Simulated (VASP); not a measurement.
# How U changes CoSi

Wanted: how far the results for CoSi hang on the Hubbard correction. The start is a cell from a database of measured crystal structures.

Method: PBE, spin-polarised from a ferromagnetic start; plane waves and PAW (Co, Si), in the first sound run; inputs show where later runs differ, in VASP 6.6.1.

Report form: the programs' logs are mostly left out.

The database entry behind the starting cell differs from later determinations by our own check (0.1 to 0.3 % short, probably kX units), so it need not match the best structure at ambient conditions.

## (1) Starting point

It takes space group P2_13 (No. 198, cubic). The conventional cell has a = 4.438 Å, b = 4.438 Å, c = 4.438 Å, α = 90.00°, β = 90.00°, γ = 90.00°. Nearest to Co lie 7 Si at 2.28 to 2.47 Å. Nearest to Si lie 7 Co at 2.28 to 2.47 Å. Farther neighbours are not listed.

As a file:

```cif
data_structure
_symmetry_space_group_name_H-M 'P2_13'
_symmetry_Int_Tables_number 198
_cell_length_a 4.4380
_cell_length_b 4.4380
_cell_length_c 4.4380
_cell_angle_alpha 90.000
_cell_angle_beta 90.000
_cell_angle_gamma 90.000
_cell_volume 87.41
loop_
_atom_site_label
_atom_site_type_symbol
_atom_site_symmetry_multiplicity
_atom_site_Wyckoff_symbol
_atom_site_fract_x
_atom_site_fract_y
_atom_site_fract_z
_atom_site_occupancy
Co1 Co 4 a 0.86000 0.64000 0.36000 1
Si1 Si 4 a 0.15700 0.34300 0.65700 1
```

## (2) Series over U, start order fm, U 0

U penalises partly filled orbitals; repeating the run over U shows how far moments and gap depend on it.

INCAR

```
SYSTEM = CoSi
PREC = Normal
ENCUT = 350
EDIFF = 1E-06
NELM = 150
ISMEAR = 0
SIGMA = 0.05
LREAL = .FALSE.
ALGO = Normal
GGA = PE
NBANDS = 40
ISPIN = 2
MAGMOM = 2 2 2 2 0 0 0 0
LASPH = .TRUE.
LMAXMIX = 4
LORBIT = 11
LWAVE = .FALSE.
LCHARG = .FALSE.
AMIX = 0.2
BMIX = 1E-04
AMIX_MAG = 0.8
BMIX_MAG = 1E-04
NEDOS = 1200
```

POSCAR

```
CoSi
1.0
    4.4380000000      0.0000000000      0.0000000000
    0.0000000000      4.4380000000      0.0000000000
    0.0000000000      0.0000000000      4.4380000000
Co Si
4 4
Direct
    0.8600000000      0.6400000000      0.3600000000
    0.6400000000      0.3600000000      0.8600000000
    0.3600000000      0.8600000000      0.6400000000
    0.1400000000      0.1400000000      0.1400000000
    0.1570000000      0.3430000000      0.6570000000
    0.3430000000      0.6570000000      0.1570000000
    0.6570000000      0.1570000000      0.3430000000
    0.8430000000      0.8430000000      0.8430000000
```

KPOINTS

```
Automatic mesh
0
Gamma
4 4 4
0 0 0
```

Potentials, in the order of the species: Co and Si (PBE family, release 64).

Command:

```console
$ mpirun -np 1 vasp_std
```

Elapsed: 32 s, on 1 MPI rank of AMD EPYC 7R43, shared host; peak memory 0.12 GiB.

The k-mesh is coarse for a metal.

This step gave:

```yaml
electronic_cycles: 17
electrons: 52
free_energy_toten: -54.7378 eV
energy_at_zero_smearing: -54.7360 eV
fermi_energy: 12.05 eV
metallic: yes
dos_at_the_fermi_level: 2.925 states/eV/cell
```

The spin moment in the PAW sphere vanishes on all atoms.

The density of states has structure finer than the step of the table below, so its rows give means over 0.5 eV, whole bins alone (the curve runs from -12.0 to 7.95 eV). Peaks (eV: height): total -2.77: 24.2, -2.45: 16.2, -1.24: 18.0, 5.54: 16.2; Co s -6.72: 1.19, -5.43: 0.919, 3.52: 1.35, 5.54: 1.08; Co p -4.55: 1.14, -2.77: 1.25, 5.54: 1.86, 6.50: 1.18; Co d -2.77: 17.0, -1.24: 16.2, -0.84: 12.3, -0.35: 12.0; Si s -11.48: 1.95, -11.08: 2.12, -8.42: 1.76, -8.26: 1.83.

Means over bins of 0.080 eV. Density of states against energy, zero at the Fermi level; means over each step; values in states/eV/cell:

| energy (eV) | total | Co s | Co p | Co d | Si s | Si p |
| --- | --- | --- | --- | --- | --- | --- |
| -11.5 | 1.52 | 0.219 | 0.0990 | 0.0237 | 0.481 | 0.0514 |
| -11.0 | 1.52 | 0.183 | 0.118 | 0.0319 | 0.485 | 0.0576 |
| -10.5 | 0.908 | 0.0423 | 0.102 | 0.0292 | 0.318 | 0.0296 |
| -10.0 | 1.74 | 0.0670 | 0.184 | 0.0953 | 0.586 | 0.0773 |
| -9.5 | 1.34 | 0.165 | 0.0958 | 0.0822 | 0.356 | 0.101 |
| -9.0 | 1.39 | 0.155 | 0.0964 | 0.112 | 0.355 | 0.114 |
| -8.5 | 2.27 | 0.121 | 0.191 | 0.266 | 0.654 | 0.160 |
| -8.0 | 1.51 | 0.0983 | 0.112 | 0.205 | 0.403 | 0.122 |
| -7.5 | 0.331 | 0.0520 | 0.0229 | 0.0362 | 0.0723 | 0.0303 |
| -7.0 | 2.49 | 0.209 | 0.150 | 0.471 | 0.506 | 0.255 |
| -6.5 | 1.99 | 0.314 | 0.140 | 0.260 | 0.107 | 0.365 |
| -6.0 | 2.02 | 0.177 | 0.130 | 0.461 | 0.0457 | 0.412 |
| -5.5 | 3.32 | 0.371 | 0.218 | 0.849 | 0.133 | 0.583 |
| -5.0 | 2.69 | 0.150 | 0.278 | 0.696 | 0.0549 | 0.559 |
| -4.5 | 5.26 | 0.267 | 0.399 | 1.90 | 0.227 | 0.805 |
| -4.0 | 3.39 | 0.0502 | 0.236 | 1.67 | 0.0694 | 0.485 |
| -3.5 | 6.36 | 0.0964 | 0.388 | 3.60 | 0.0766 | 0.692 |
| -3.0 | 10.4 | 0.135 | 0.530 | 6.92 | 0.0840 | 0.623 |
| -2.5 | 12.6 | 0.0986 | 0.607 | 8.95 | 0.0496 | 0.661 |
| -2.0 | 7.77 | 0.0272 | 0.258 | 6.04 | 0.0254 | 0.327 |
| -1.5 | 10.5 | 0.0152 | 0.124 | 9.29 | 0.0210 | 0.171 |
| -1.0 | 11.0 | 0.0168 | 0.162 | 9.92 | 0.0302 | 0.130 |
| -0.5 | 7.02 | 0.0247 | 0.153 | 6.24 | 0.0252 | 0.135 |
| 0.0 | 3.39 | 0.0271 | 0.0886 | 2.89 | 0.0232 | 0.112 |
| 0.5 | 2.87 | 0.0288 | 0.117 | 2.16 | 0.0559 | 0.178 |
| 1.0 | 2.88 | 0.0515 | 0.134 | 1.96 | 0.0874 | 0.225 |
| 1.5 | 2.81 | 0.0389 | 0.111 | 1.75 | 0.229 | 0.225 |
| 2.0 | 3.24 | 0.0763 | 0.168 | 1.80 | 0.275 | 0.308 |
| 2.5 | 4.80 | 0.217 | 0.195 | 2.20 | 0.483 | 0.574 |
| 3.0 | 3.16 | 0.276 | 0.142 | 1.21 | 0.268 | 0.409 |
| 3.5 | 4.17 | 0.424 | 0.245 | 1.32 | 0.285 | 0.566 |
| 4.0 | 4.01 | 0.243 | 0.288 | 1.13 | 0.269 | 0.698 |
| 4.5 | 2.56 | 0.285 | 0.178 | 0.594 | 0.167 | 0.392 |
| 5.0 | 2.83 | 0.115 | 0.288 | 0.645 | 0.133 | 0.585 |
| 5.5 | 5.40 | 0.286 | 0.609 | 0.988 | 0.287 | 1.15 |
| 6.0 | 1.55 | 0.0880 | 0.193 | 0.272 | 0.0280 | 0.305 |
| 6.5 | 5.95 | 0.426 | 0.676 | 0.873 | 0.187 | 1.08 |
| 7.0 | 1.18 | 0.0269 | 0.118 | 0.195 | 0.0392 | 0.297 |
| 7.5 | 2.53 | 0.149 | 0.243 | 0.394 | 0.0929 | 0.529 |

Force by atom:

| atom | x (eV/Å) | y (eV/Å) | z (eV/Å) | size |
| --- | --- | --- | --- | --- |
| Co1 | -0.157 | 0.157 | -0.157 | 0.272 |
| Co2 | 0.157 | -0.157 | -0.157 | 0.272 |
| Co3 | -0.157 | -0.157 | 0.157 | 0.272 |
| Co4 | 0.157 | 0.157 | 0.157 | 0.272 |
| Si5 | 0.020 | -0.020 | 0.020 | 0.034 |
| Si6 | -0.020 | 0.020 | 0.020 | 0.034 |
| Si7 | 0.020 | 0.020 | -0.020 | 0.034 |
| Si8 | -0.020 | -0.020 | -0.020 | 0.034 |

Energy at zero smearing: -54.73601 eV.

## (3) Series over U, start order AFM, U 0

This step: PBE, spin-polarised from an antiferromagnetic start; plane waves and PAW (Co, Si) (VASP 6.6.1).

Changes to INCAR since step 2:

```diff
@@ -12,3 +12,3 @@
 ISPIN = 2
-MAGMOM = 2 2 2 2 0 0 0 0
+MAGMOM = 2 -2 2 -2 0 0 0 0
 LASPH = .TRUE.
```

POSCAR is that of step 2.

KPOINTS is that of step 2.

Command:

```console
$ mpirun -np 1 vasp_std
```

The job ended after 62 s (1 MPI rank; peak memory 0.15 GiB).

Force by atom:

| atom | x (eV/Å) | y (eV/Å) | z (eV/Å) | size |
| --- | --- | --- | --- | --- |
| Co1 | -0.157 | 0.157 | -0.157 | 0.273 |
| Co2 | 0.157 | -0.157 | -0.157 | 0.273 |
| Co3 | -0.157 | -0.157 | 0.157 | 0.273 |
| Co4 | 0.157 | 0.157 | 0.157 | 0.273 |
| Si5 | 0.020 | -0.020 | 0.020 | 0.034 |
| Si6 | -0.020 | 0.020 | 0.020 | 0.034 |
| Si7 | 0.020 | 0.020 | -0.020 | 0.034 |
| Si8 | -0.020 | -0.020 | -0.020 | 0.034 |

Energy at zero smearing: -54.73601 eV.

The run ends at a pressure of -0.73 GPa, with forces up to 0.27 eV/Å.

## (4) Series over U, start order fm, U 2

This step: PBE, DFT+U (Co d 2 eV), spin-polarised from a ferromagnetic start; plane waves and PAW (Co, Si) (VASP 6.6.1).

Changes to INCAR since step 3:

```diff
@@ -12,3 +12,9 @@
 ISPIN = 2
-MAGMOM = 2 -2 2 -2 0 0 0 0
+MAGMOM = 2 2 2 2 0 0 0 0
+LDAU = .TRUE.
+LDAUTYPE = 2
+LDAUL = 2 -1
+LDAUU = 2 0
+LDAUJ = 0 0
+LDAUPRINT = 1
 LASPH = .TRUE.
```

POSCAR is that of step 3.

KPOINTS is that of step 3.

Command:

```console
$ mpirun -np 1 vasp_std
```

It took 38 s on 1 MPI rank; peak memory 0.12 GiB.

A U on the itinerant d states of such a compound is hard to justify; it moves the bands at the Fermi level.

Energy at zero smearing: -47.52694 eV.

## (5) Series over U, start order AFM, U 2

This step: PBE, DFT+U (Co d 2 eV), spin-polarised from an antiferromagnetic start; plane waves and PAW (Co, Si) (VASP 6.6.1).

Changes to INCAR since step 4:

```diff
@@ -12,3 +12,3 @@
 ISPIN = 2
-MAGMOM = 2 2 2 2 0 0 0 0
+MAGMOM = 2 -2 2 -2 0 0 0 0
 LDAU = .TRUE.
```

POSCAR is that of step 4.

KPOINTS is that of step 4.

Command:

```console
$ mpirun -np 1 vasp_std
```

Elapsed: 85 s, on 1 MPI rank; peak memory 0.15 GiB.

The density of states has structure finer than the step of the table below, so its rows give means over 1 eV, whole bins alone (the curve runs from -12.0 to 7.95 eV). Peaks (eV: height): total -2.8: 22.8, -1.3: 18.3, 3.6: 16.6, 5.6: 15.2; Co s -11.3: 0.953, -6.6: 1.13, 3.6: 1.51, 5.6: 0.988; Co p -2.8: 1.20, 5.6: 1.66, 6.4: 1.06, 6.6: 1.07; Co d -2.8: 16.0, -1.3: 16.4, -1.2: 11.6, -0.4: 12.1; Si s -11.3: 2.16, -10.9: 1.94, -8.3: 1.65, -8.2: 1.84.

Means over bins of 0.080 eV. The density of states by energy, zero at the Fermi level; means over each step; values in states/eV/cell:

| energy (eV) | total | Co s | Co p | Co d | Si s | Si p |
| --- | --- | --- | --- | --- | --- | --- |
| -11 | 1.63 | 0.202 | 0.121 | 0.0337 | 0.528 | 0.0574 |
| -10 | 1.31 | 0.0584 | 0.135 | 0.0703 | 0.440 | 0.0570 |
| -9 | 1.26 | 0.143 | 0.0862 | 0.0988 | 0.330 | 0.0988 |
| -8 | 2.03 | 0.127 | 0.156 | 0.267 | 0.560 | 0.150 |
| -7 | 1.91 | 0.211 | 0.115 | 0.345 | 0.287 | 0.249 |
| -6 | 2.12 | 0.211 | 0.128 | 0.509 | 0.0657 | 0.410 |
| -5 | 3.36 | 0.251 | 0.276 | 1.02 | 0.107 | 0.594 |
| -4 | 4.67 | 0.114 | 0.303 | 2.28 | 0.115 | 0.632 |
| -3 | 10.8 | 0.121 | 0.532 | 7.35 | 0.0760 | 0.657 |
| -2 | 9.24 | 0.0401 | 0.289 | 7.31 | 0.0283 | 0.354 |
| -1 | 9.21 | 0.0147 | 0.160 | 8.22 | 0.0290 | 0.126 |
| 0 | 4.17 | 0.0288 | 0.0978 | 3.61 | 0.0256 | 0.124 |
| 1 | 2.76 | 0.0430 | 0.128 | 1.89 | 0.0899 | 0.209 |
| 2 | 4.21 | 0.106 | 0.191 | 2.23 | 0.393 | 0.441 |
| 3 | 2.75 | 0.215 | 0.121 | 1.08 | 0.239 | 0.354 |
| 4 | 4.29 | 0.323 | 0.292 | 1.26 | 0.275 | 0.700 |
| 5 | 2.52 | 0.186 | 0.216 | 0.536 | 0.150 | 0.483 |
| 6 | 4.09 | 0.230 | 0.488 | 0.709 | 0.152 | 0.807 |
| 7 | 3.07 | 0.191 | 0.314 | 0.477 | 0.109 | 0.625 |

Energy at zero smearing: -47.52694 eV.

## (6) Series over U, start order fm, U 4

This step: PBE, DFT+U (Co d 4 eV), spin-polarised from a ferromagnetic start; plane waves and PAW (Co, Si) (VASP 6.6.1).

Changes to INCAR since step 5:

```diff
@@ -12,3 +12,3 @@
 ISPIN = 2
-MAGMOM = 2 -2 2 -2 0 0 0 0
+MAGMOM = 2 2 2 2 0 0 0 0
 LDAU = .TRUE.
@@ -16,3 +16,3 @@
 LDAUL = 2 -1
-LDAUU = 2 0
+LDAUU = 4 0
 LDAUJ = 0 0
```

POSCAR is that of step 5.

KPOINTS is that of step 5.

Command:

```console
$ mpirun -np 1 vasp_std
```

The job ended after 4.3 min (1 MPI rank; peak memory 0.12 GiB).

The magnetic state follows from one typed start and may not be the lowest. A U on the itinerant d states of such a compound is hard to justify; it moves the bands at the Fermi level and favours large moments.

Spin moment in the PAW sphere by atom:

| atom | spin moment in the PAW sphere (μB) |
| --- | --- |
| Co1 | 1.10 |
| Co2 | 1.10 |
| Co3 | 1.10 |
| Co4 | 1.10 |
| Si5 | -0.02 |
| Si6 | -0.02 |
| Si7 | -0.02 |
| Si8 | -0.02 |

Energy at zero smearing: -40.71629 eV.

## (7) Series over U, start order AFM, U 4

This step: PBE, DFT+U (Co d 4 eV), spin-polarised from an antiferromagnetic start; plane waves and PAW (Co, Si) (VASP 6.6.1).

Changes to INCAR since step 6:

```diff
@@ -12,3 +12,3 @@
 ISPIN = 2
-MAGMOM = 2 2 2 2 0 0 0 0
+MAGMOM = 2 -2 2 -2 0 0 0 0
 LDAU = .TRUE.
```

POSCAR is that of step 6.

KPOINTS is that of step 6.

Command:

```console
$ mpirun -np 1 vasp_std
```

Elapsed: 1.8 min, on 1 MPI rank; peak memory 0.15 GiB.

The gap is read on the k-mesh alone, so it is an upper bound where the band edges lie off the mesh.

A gap read on the k-mesh alone can miss the band edges.

Spin moment in the PAW sphere by atom:

| atom | spin moment in the PAW sphere (μB) |
| --- | --- |
| Co1 | 0.781 |
| Co2 | -0.781 |
| Co3 | 0.781 |
| Co4 | -0.781 |
| Si5 | 0.013 |
| Si6 | -0.013 |
| Si7 | 0.013 |
| Si8 | -0.013 |

Energy at zero smearing: -40.58646 eV.

## (8) Series over U, start order fm, U 6

This step: PBE, DFT+U (Co d 6 eV), spin-polarised from a ferromagnetic start; plane waves and PAW (Co, Si) (VASP 6.6.1).

Changes to INCAR since step 7:

```diff
@@ -12,8 +12,8 @@
 ISPIN = 2
-MAGMOM = 2 -2 2 -2 0 0 0 0
+MAGMOM = 2 2 2 2 0 0 0 0
 LDAU = .TRUE.
-LDAUTYPE = 2
+LDAUTYPE = 1
 LDAUL = 2 -1
-LDAUU = 4 0
-LDAUJ = 0 0
+LDAUU = 6 0
+LDAUJ = 0.9 0
 LDAUPRINT = 1
```

POSCAR is that of step 7.

KPOINTS is that of step 7.

Command:

```console
$ mpirun -np 1 vasp_std
```

Wall time 52 s (1 MPI rank); peak memory 0.11 GiB.

Spin moment in the PAW sphere by atom:

| atom | spin moment in the PAW sphere (μB) |
| --- | --- |
| Co1 | 1.15 |
| Co2 | 1.15 |
| Co3 | 1.15 |
| Co4 | 1.15 |
| Si5 | -0.04 |
| Si6 | -0.04 |
| Si7 | -0.04 |
| Si8 | -0.04 |

Energy at zero smearing: -38.04910 eV.

The run ends at a pressure of 3.98 GPa, with forces up to 0.15 eV/Å.

## (9) Series over U, start order AFM, U 6

This step: PBE, DFT+U (Co d 6 eV), spin-polarised from an antiferromagnetic start; plane waves and PAW (Co, Si) (VASP 6.6.1).

Changes to INCAR since step 8:

```diff
@@ -12,3 +12,3 @@
 ISPIN = 2
-MAGMOM = 2 2 2 2 0 0 0 0
+MAGMOM = 2 -2 2 -2 0 0 0 0
 LDAU = .TRUE.
```

POSCAR is that of step 8.

KPOINTS is that of step 8.

Command:

```console
$ mpirun -np 1 vasp_std
```

The job ended after 7.3 min (1 MPI rank; peak memory 0.15 GiB).

Spin moment in the PAW sphere by atom:

| atom | spin moment in the PAW sphere (μB) |
| --- | --- |
| Co1 | 0.967 |
| Co2 | -0.967 |
| Co3 | 0.967 |
| Co4 | -0.967 |
| Si5 | 0.017 |
| Si6 | -0.017 |
| Si7 | 0.017 |
| Si8 | -0.017 |

Energy at zero smearing: -37.49047 eV.

The run ends at a pressure of 0.39 GPa, with forces up to 0.20 eV/Å.

## (10) Series over U, start order fm, U 8

This step: PBE, DFT+U (Co d 8 eV), spin-polarised from a ferromagnetic start; plane waves and PAW (Co, Si) (VASP 6.6.1).

Changes to INCAR since step 9:

```diff
@@ -12,8 +12,8 @@
 ISPIN = 2
-MAGMOM = 2 -2 2 -2 0 0 0 0
+MAGMOM = 2 2 2 2 0 0 0 0
 LDAU = .TRUE.
-LDAUTYPE = 1
+LDAUTYPE = 2
 LDAUL = 2 -1
-LDAUU = 6 0
-LDAUJ = 0.9 0
+LDAUU = 8 0
+LDAUJ = 0 0
 LDAUPRINT = 1
```

POSCAR is that of step 9.

KPOINTS is that of step 9.

Command:

```console
$ mpirun -np 1 vasp_std
```

Elapsed: 65 s, on 1 MPI rank; peak memory 0.12 GiB.

Spin moment in the PAW sphere by atom:

| atom | spin moment in the PAW sphere (μB) |
| --- | --- |
| Co1 | 1.37 |
| Co2 | 1.37 |
| Co3 | 1.37 |
| Co4 | 1.37 |
| Si5 | -0.11 |
| Si6 | -0.11 |
| Si7 | -0.11 |
| Si8 | -0.11 |

Energy at zero smearing: -30.37093 eV.

The run ends at a pressure of 9.64 GPa, with forces up to 0.33 eV/Å.

## (11) Series over U, start order AFM, U 8

This step: PBE, DFT+U (Co d 8 eV), spin-polarised from an antiferromagnetic start; plane waves and PAW (Co, Si) (VASP 6.6.1).

Changes to INCAR since step 10:

```diff
@@ -12,3 +12,3 @@
 ISPIN = 2
-MAGMOM = 2 2 2 2 0 0 0 0
+MAGMOM = 2 -2 2 -2 0 0 0 0
 LDAU = .TRUE.
```

POSCAR is that of step 10.

KPOINTS is that of step 10.

Command:

```console
$ mpirun -np 1 vasp_std
```

The job ended after 6.3 min (1 MPI rank; peak memory 0.15 GiB).

Spin moment in the PAW sphere by atom:

| atom | spin moment in the PAW sphere (μB) |
| --- | --- |
| Co1 | 1.77 |
| Co2 | -1.77 |
| Co3 | 1.77 |
| Co4 | -1.77 |
| Si5 | 0.01 |
| Si6 | -0.01 |
| Si7 | 0.01 |
| Si8 | -0.01 |

Energy at zero smearing: -29.96827 eV.

The run ends at a pressure of 24.65 GPa, with forces up to 0.40 eV/Å.

## (12) Summary

This step: DFT+U series, PBE; plane waves and PAW (VASP 6.6.1).

No new run; the numbers come from the runs before.

Energies at different U are not comparable. U series, by row:

| U (eV) | J (eV) | LDAUTYPE | start | energy (eV/atom) | mean moment (μB) | gap on the mesh (eV) | pressure (GPa) |
| --- | --- | --- | --- | --- | --- | --- | --- |
| 0 | 0 | - | fm | -6.842 | 0 | 0 | -0.7044 |
| 0 | 0 | - | afm | -6.842 | 0 | 0 | -0.7347 |
| 2 | 0 | 2 | fm | -5.941 | 0 | 0 | -4.842 |
| 2 | 0 | 2 | afm | -5.941 | 0.001 | 0 | -4.837 |
| 4 | 0 | 2 | fm | -5.09 | 1.098 | 0 | 2.402 |
| 4 | 0 | 2 | afm | -5.073 | 0.781 | 0.3566 | -4.239 |
| 6 | 0.9 | 1 | fm | -4.756 | 1.152 | 0 | 3.985 |
| 6 | 0.9 | 1 | afm | -4.686 | 0.967 | 0.4428 | 0.3945 |
| 8 | 0 | 2 | fm | -3.796 | 1.373 | 0 | 9.637 |
| 8 | 0 | 2 | afm | -3.746 | 1.771 | 0 | 24.65 |

## (13) Outcome

* U = 0 eV, J = 0 eV, fm start: mean size of the moments 0.00 μB
* U = 0 eV, J = 0 eV, afm start: mean size of the moments 0.00 μB
* U = 2 eV, J = 0 eV, fm start: mean size of the moments 0.00 μB
* U = 2 eV, J = 0 eV, afm start: mean size of the moments 0.00 μB
* U = 4 eV, J = 0 eV, fm start: mean size of the moments 1.10 μB
* U = 4 eV, J = 0 eV, afm start: mean size of the moments 0.78 μB
* U = 6 eV, J = 0.9 eV, fm start: mean size of the moments 1.15 μB
* U = 6 eV, J = 0.9 eV, afm start: mean size of the moments 0.97 μB
* U = 8 eV, J = 0 eV, fm start: mean size of the moments 1.37 μB
* U = 8 eV, J = 0 eV, afm start: mean size of the moments 1.77 μB

For the ferromagnetic start without J, from U = 0 to 8 eV the mean moment goes from 0.00 to 1.37 μB, the cell stays metallic, and the pressure goes from -0.7 to 9.6 GPa. A jump between neighbouring rows can also mean that the runs ended in different spin or orbital states. U acts inside the PAW spheres, so the same number means something else in a code with other projectors.

[Lines on the potential files, build, host, timing and source positions are cut from VASP's logs without a mark.]

[Logs are printed without paths, hosts, clocks, repeated set-up lines and the standing remarks that a program may print on its own settings, such as how far it seeks lower states.]

[Hosts, paths, dates, database ids (printed as entryN), source tags and the programs' standing remarks are cut or masked in the printed files.]

[Runs that stopped without an error message from VASP are left out.]

[In band tables of VASP the shares of atoms and orbitals are scaled to a sum of 1 inside the atoms' spheres.]
